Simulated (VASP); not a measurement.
A run of VASP 6.6.1:

INCAR

```
SYSTEM = NbRu
PREC = Accurate
ENCUT = 520
EDIFF = 1E-6
ISMEAR = 0
SIGMA = 0.1
LREAL = .False.
LASPH = .True.
NELM = 150
ALGO = Normal
ISIF = 2
LWAVE = .False.
LCHARG = .False.
ISPIN = 2
MAGMOM = 0 0
LORBIT = 11
LMAXMIX = 4
GGA = RP
NBANDS = 24
```

The input KPOINTS:

```
regular mesh
0
Gamma
  4 4 2
  0 0 0
```

The input POSCAR:

```
NbRu
1.0
    2.3289332520     -1.6371250000      0.0000000000
    2.3289332520      1.6371250000      0.0000000000
   -0.0144865691      0.0000000000      4.2370870204
Nb Ru
1 1
Direct
    0.0000000000      0.0000000000      0.0000000000
    0.5000000000      0.5000000000      0.5000000000
```

Potentials or basis: VASP PAW PBE potentials, release 64 (Nb_sv, Ru_pv).

Run with:

```console
$ cat potpaw_PBE.64/Nb_sv/POTCAR potpaw_PBE.64/Ru_pv/POTCAR > POTCAR
$ mpirun -np 1 vasp_std > vasp.out
```

Hardware: 1 thread of Intel(R) Xeon(R) 6975P-C (Granite Rapids), with other jobs on the host.

Estimate the wall time of this run.

It took 10 s on 1 thread of Intel(R) Xeon(R) 6975P-C (Granite Rapids) (shared host), peak memory 0.17 GiB. Counts: scf iterations 15, k points 14.
